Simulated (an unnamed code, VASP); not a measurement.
## Cross-check of BaLiF3 between VASP and the unnamed code

One calculation is typed for both programs; each brings its own data sets. How far apart do they land? The cell is taken from a series of runs on this material, whose earlier steps may have relaxed, scaled, displaced or heated it; both programs get it as it stands.

Program: the unnamed code. Level of theory: plane waves, with VASP 6.6.1 beside it; PBE with D3(BJ). Results are calculated unless marked as measured.

## 1. The starting structure

Symmetry: Pm-3m, No. 221, cubic system. Conventional cell: a = 3.989 Å, b = 3.989 Å, c = 3.989 Å, α = 90.00°, β = 90.00°, γ = 90.00°. Nearest to Ba lie 12 F at 2.82 Å. Li has 6 F at 1.99 Å nearest. Nearest to F lie 2 Li at 1.99 Å and 4 Ba at 2.82 Å. Farther neighbours and most contacts between anions are not listed.

## 2. VASP: relaxation of cell and atoms, PBE with D3(BJ)

The relaxed volume is the usual yardstick between codes: in a stiff, nearly cubic crystal its relative difference is about their pressure difference at one cell divided by the bulk modulus.

Lines of VASP's logs that name or quote its potential files are left out.

Contents of INCAR:

```
PREC = Accurate
ENCUT = 600
EDIFF = 1E-6
ISMEAR = 0
SIGMA = 0.02
LREAL = False
LASPH = True
NELM = 60
ALGO = Normal
ISIF = 3
LWAVE = False
LCHARG = False
GGA = PE
IVDW = 12
IBRION = 2
NSW = 80
EDIFFG = -0.005
```

Contents of POSCAR:

```
BaLiF3
1.0
    3.9885816400      0.0000000000      0.0000000000
    0.0000000000      3.9885816400      0.0000000000
    0.0000000000      0.0000000000      3.9885816400
Ba Li F
1 1 3
Direct
    0.0000000000      0.0000000000      0.0000000000
    0.5000000000      0.5000000000      0.5000000000
    0.0000000000      0.5000000000      0.5000000000
    0.5000000000      0.5000000000      0.0000000000
    0.5000000000      0.0000000000      0.5000000000
```

Contents of KPOINTS:

```
regular mesh
0
Gamma
  6 6 6
```

PAW data sets: Ba_sv, Li_sv and F (PBE family, release 64).

Command:

```
mpirun -np 1 vasp_std > vasp.out
```

Numbers of over 12 decimals in the logs are rounded to 6 here.

The program printed:

```text
[banner, memory and clock lines left out]
POSCAR found type information on POSCAR BaLiF
 POSCAR found :  3 types and       5 ions
 LDA part: xc-table for (Slater+PW92), standard interpolation
 POSCAR, INCAR and KPOINTS ok, starting setup
 FFT: planning ... GRIDC
 FFT: planning ... GRID_SOFT
 FFT: planning ... GRID
 WAVECAR not read
 entering main loop
N       E                     dE             d eps       ncg     rms          rms(c)
DAV:   1     0.260172100533E+03    0.26017E+03   -0.20653E+04   840   0.182E+03
DAV:   2    -0.140754809935E+02   -0.27425E+03   -0.26549E+03  1097   0.382E+02
DAV:   3    -0.282365234006E+02   -0.14161E+02   -0.14134E+02  1294   0.830E+01
DAV:   4    -0.287562033061E+02   -0.51968E+00   -0.51908E+00  1272   0.117E+01
DAV:   5    -0.287666543668E+02   -0.10451E-01   -0.10451E-01  1132   0.132E+00    0.915E+00
DAV:   6    -0.266365408063E+02    0.21301E+01   -0.92730E+00   947   0.245E+01    0.414E+00
DAV:   7    -0.266422326222E+02   -0.56918E-02   -0.69182E-01  1134   0.527E+00    0.221E+00
DAV:   8    -0.266342663591E+02    0.79663E-02   -0.12011E-01   945   0.326E+00    0.428E-01
DAV:   9    -0.266342364565E+02    0.29903E-04   -0.33013E-02  1000   0.136E+00    0.147E-01
DAV:  10    -0.266345742967E+02   -0.33784E-03   -0.44069E-03   945   0.531E-01    0.598E-02
DAV:  11    -0.266345231399E+02    0.51157E-04   -0.39621E-04  1107   0.145E-01    0.179E-02
DAV:  12    -0.266345299709E+02   -0.68310E-05   -0.28895E-05  1068   0.381E-02    0.543E-03
DAV:  13    -0.266345297307E+02    0.24019E-06   -0.50951E-06   909   0.162E-02
   1 F= -.27488081E+02 E0= -.27488081E+02  d E =-.274881E+02
       N       E                     dE             d eps       ncg     rms          rms(c)
DAV:   1    -0.266929226420E+02   -0.58393E-01   -0.96472E-01   840   0.819E+00    0.171E+00
DAV:   2    -0.266505189627E+02    0.42404E-01   -0.20996E-01   840   0.333E+00    0.289E-01
DAV:   3    -0.266483827170E+02    0.21362E-02   -0.57070E-03  1161   0.571E-01    0.170E-01
DAV:   4    -0.266476764121E+02    0.70630E-03   -0.28937E-03  1238   0.325E-01    0.477E-02
DAV:   5    -0.266476910078E+02   -0.14596E-04   -0.12406E-04   979   0.810E-02    0.247E-02
DAV:   6    -0.266476953094E+02   -0.43016E-05   -0.26022E-05  1193   0.449E-02    0.433E-03
DAV:   7    -0.266476964239E+02   -0.11145E-05   -0.24773E-06   987   0.895E-03    0.219E-03
DAV:   8    -0.266476964175E+02    0.63801E-08   -0.39863E-07   680   0.505E-03
   2 F= -.27491101E+02 E0= -.27491101E+02  d E =-.302009E-02
       N       E                     dE             d eps       ncg     rms          rms(c)
DAV:   1    -0.266507859860E+02   -0.30896E-02   -0.27854E-02   850   0.139E+00    0.291E-01
DAV:   2    -0.266495615556E+02    0.12244E-02   -0.61343E-03   860   0.568E-01    0.493E-02
DAV:   3    -0.266495007433E+02    0.60812E-04   -0.16531E-04  1151   0.979E-02    0.288E-02
DAV:   4    -0.266494798637E+02    0.20880E-04   -0.83895E-05  1243   0.553E-02    0.815E-03
DAV:   5    -0.266494794030E+02    0.46073E-06   -0.36258E-06   930   0.139E-02
   3 F= -.27491178E+02 E0= -.27491178E+02  d E =-.309643E-02
[... lines that VASP prints between these steps are left out, but for these:]
 reached required accuracy - stopping structural energy minimisation
```

Parts of OUTCAR (step 2):

```text
 ion  position               nearest neighbor table
   1  0.000  0.000  0.000-   3 2.82   4 2.82   5 2.82   3 2.82   5 2.82   3 2.82   4 2.82   3 2.82
                             4 2.82   5 2.82   5 2.82   4 2.82   2 3.45   2 3.45   2 3.45   2 3.45
   2  0.500  0.500  0.500-   3 1.99   4 1.99   5 1.99   4 1.99   5 1.99   3 1.99   1 3.45   1 3.45
                             1 3.45   1 3.45   1 3.45   1 3.45   1 3.45   1 3.45
   3  0.000  0.500  0.500-   2 1.99   2 1.99   1 2.82   1 2.82   1 2.82   1 2.82
   4  0.500  0.500  0.000-   2 1.99   2 1.99   1 2.82   1 2.82   1 2.82   1 2.82
   5  0.500  0.000  0.500-   2 1.99   2 1.99   1 2.82   1 2.82   1 2.82   1 2.82

----------------------------------------------------------------------------------------

  volume of cell :      63.4535

  direct lattice vectors                    reciprocal lattice vectors
     3.988581640  0.000000000  0.000000000     0.250715691  0.000000000  0.000000000
     0.000000000  3.988581640  0.000000000     0.000000000  0.250715691  0.000000000
     0.000000000  0.000000000  3.988581640     0.000000000  0.000000000  0.250715691

 Following reciprocal coordinates:
            Coordinates               Weight
  0.000000  0.000000  0.000000      1.000000
  0.166667  0.000000  0.000000      6.000000
  0.333333  0.000000  0.000000      6.000000
[...]
11      -2.1227      2.00000
     12      -1.6796      2.00000
     13      -1.6796      2.00000
     14      -1.3683      2.00000
     15      -1.1993      2.00000
     16      -0.6590      2.00000
     17      -0.6590      2.00000
     18       7.1903      0.00000
     19       7.1903      0.00000
     20       8.5593      0.00000
     21       9.5234      0.00000

 k-point    12 :       0.3333    0.1667    0.1667
  band No.  band energies     occupation
      1     -41.4050      2.00000
      2     -24.0551      2.00000
      3     -20.2289      2.00000
      4     -19.9691      2.00000
      5     -19.8648      2.00000
      6      -9.3196      2.00000
      7      -9.2296      2.00000
      8      -8.9993      2.00000
      9      -2.8908      2.00000
     10      -2.2165      2.00000
     11      -1.9810      2.00000
     12      -1.7746      2.00000
     13      -1.6633      2.00000
     14      -1.5177      2.00000
     15      -1.1497      2.00000
     16      -0.8198      2.00000
     17      -0.7643      2.00000
     18       7.7105      0.00000
     19       8.1789      0.00000
     20       9.0812      0.00000
     21       9.5118      0.00000

 k-point    13 :       0.5000    0.1667    0.1667
  band No.  band energies     occupation
      1     -41.4047      2.00000
      2     -24.0235      2.00000
      3     -20.2362      2.00000
      4     -20.0156      2.00000
      5     -19.8598      2.00000
      6      -9.3238      2.00000
      7      -9.2216      2.00000
      8      -9.0360      2.00000
      9      -2.7524      2.00000
     10      -2.3022      2.00000
     11      -2.2659      2.00000
     12      -1.7947      2.00000
     13      -1.5797      2.00000
     14      -1.1844      2.00000
     15      -1.1004      2.00000
     16      -1.0649      2.00000
     17      -0.9505      2.00000
     18       8.0858      0.00000
     19       8.6034      0.00000
     20       9.3619      0.00000
     21       9.3856      0.00000

 k-point    14 :       0.3333    0.3333    0.1667
  band No.  band energies     occupation
      1     -41.4044      2.00000
      2     -24.0045      2.00000
      3     -20.1915      2.00000
      4     -20.0086      2.00000
      5     -19.9211      2.00000
      6      -9.4374      2.00000
      7      -9.3506      2.00000
      8      -9.0578      2.00000
      9      -2.8901      2.00000
     10      -2.2216      2.00000
     11      -1.9212      2.00000
     12      -1.7552      2.00000
     13      -1.6191      2.00000
     14      -1.4134      2.00000
     15      -0.9945      2.00000
     16      -0.9563      2.00000
     17      -0.6923      2.00000
     18       8.2020      0.00000
     19       8.6925      0.00000
     20       8.9121      0.00000
     21       9.3845      0.00000

------------------------ aborting loop because EDIFF is reached ----------------------------------------

 Edisp (eV)   -0.84170

 E8    (eV) :    -0.3778

  FORCE on cell =-STRESS in cart. coord.  units (eV):
  Direction    XX          YY          ZZ          XY          YZ          ZX
  --------------------------------------------------------------------------------------
  augment    63.41763    63.41763    63.41763    -0.00000     0.00000    -0.00000
  -------------------------------------------------------------------------------------
  Total       0.00727     0.00727     0.00727    -0.00000     0.00000     0.00000
  in kB       0.18087     0.18087     0.18087    -0.00000     0.00000     0.00000
  external pressure =        0.18 kB  Pullay stress =        0.00 kB

 VOLUME and BASIS-vectors are now :
 -----------------------------------------------------------------------------
  energy-cutoff  :      600.00
  volume of cell :       64.36
      direct lattice vectors                 reciprocal lattice vectors
     4.007572536  0.000000000  0.000000000     0.249527611  0.000000000  0.000000000
     0.000000000  4.007572536  0.000000000    -0.000000000  0.249527611 -0.000000000
    -0.000000000  0.000000000  4.007572536    -0.000000000  0.000000000  0.249527611

 POSITION                                       TOTAL-FORCE (eV/Angst)
 -----------------------------------------------------------------------------------
      0.00000      0.00000      0.00000         0.000000      0.000000      0.000000
      2.00379      2.00379      2.00379         0.000000      0.000000      0.000000
     -0.00000      2.00379      2.00379        -0.000000      0.000000      0.000000
      2.00379      2.00379      0.00000         0.000000      0.000000      0.000000
      2.00379      0.00000      2.00379        -0.000000     -0.000000      0.000000
 -----------------------------------------------------------------------------------
    total drift:                                0.000000     -0.000000     -0.000000

  FREE ENERGIE OF THE ION-ELECTRON SYSTEM (eV)
  ---------------------------------------------------
  free  energy   TOTEN  =       -27.4911777837 eV

  energy  without entropy=      -27.4911777837  energy(sigma->0) =      -27.49117778

 reached required accuracy - stopping structural energy minimisation

[... 6 further parts left out ...]
```

CONTCAR:

```
BaLiF3
   1.00000000000000
     4.0075725355812413    0.0000000000000000    0.0000000000000000
     0.0000000000000000    4.0075725355812413    0.0000000000000000
    -0.0000000000000000    0.0000000000000000    4.0075725355812413
  Ba              Li              F
     1     1     3
Direct
     0.0000000000000000    0.0000000000000000    0.0000000000000000
     0.5000000000000000    0.5000000000000000    0.5000000000000000
     0.0000000000000000    0.5000000000000000    0.5000000000000000
     0.5000000000000000    0.5000000000000000    0.0000000000000000
     0.5000000000000000    0.0000000000000000    0.5000000000000000
```

[end of part 1 of 2]

[Lines on the potential files, build, host, timing and source positions are cut from VASP's logs without a mark.]

[Logs are printed without paths, hosts, clocks, repeated set-up lines and the standing remarks that a program may print on its own settings, such as how far it seeks lower states.]

[Hosts, paths, dates, database ids (printed as entryN), source tags and the programs' standing remarks are cut or masked in the printed files.]

[VASP runs that did not converge can be left out without a line of their own.]
